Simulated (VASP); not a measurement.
Energy against volume of K (bcc). Calculation: revPBE GGA, VASP's PBE PAW potentials (set 64) (plane waves; VASP 6.6.1).

| V (Å³/atom) | E (eV/atom) |
|---|---|
| 74.246 | -0.93957 |
| 76.616 | -0.94248 |
| 78.985 | -0.94373 |
| 81.355 | -0.94354 |
| 83.724 | -0.94212 |

Problem. Fit a third-order Birch-Murnaghan equation of state.

Solution. 
```yaml
volume_per_atom: 79.83 Å³/atom
bulk_modulus: 3.1 GPa
pressure_derivative_of_the_bulk_modulus: 3.82
lattice_constant_a: 5.425 Å
```

Measured: bulk modulus 3.8 GPa at 0 K (computed value off by -17.3 %), as given by H. Levämäki et al., Physical Review B (2014), arXiv:1402.3671 [corrected for temperature and zero-point phonon effects]; a 5.212 Å at 0 K (computed value off by +4.1 %), as given by Gábor I. Csonka et al., Physical Review B (2009), arXiv:0903.4037 [low-temperature or extrapolated to 0 K; zero-point anharmonic expansion removed].

The compound is K in the bcc structure. It was relaxed first, which changed the volume by +8 %.
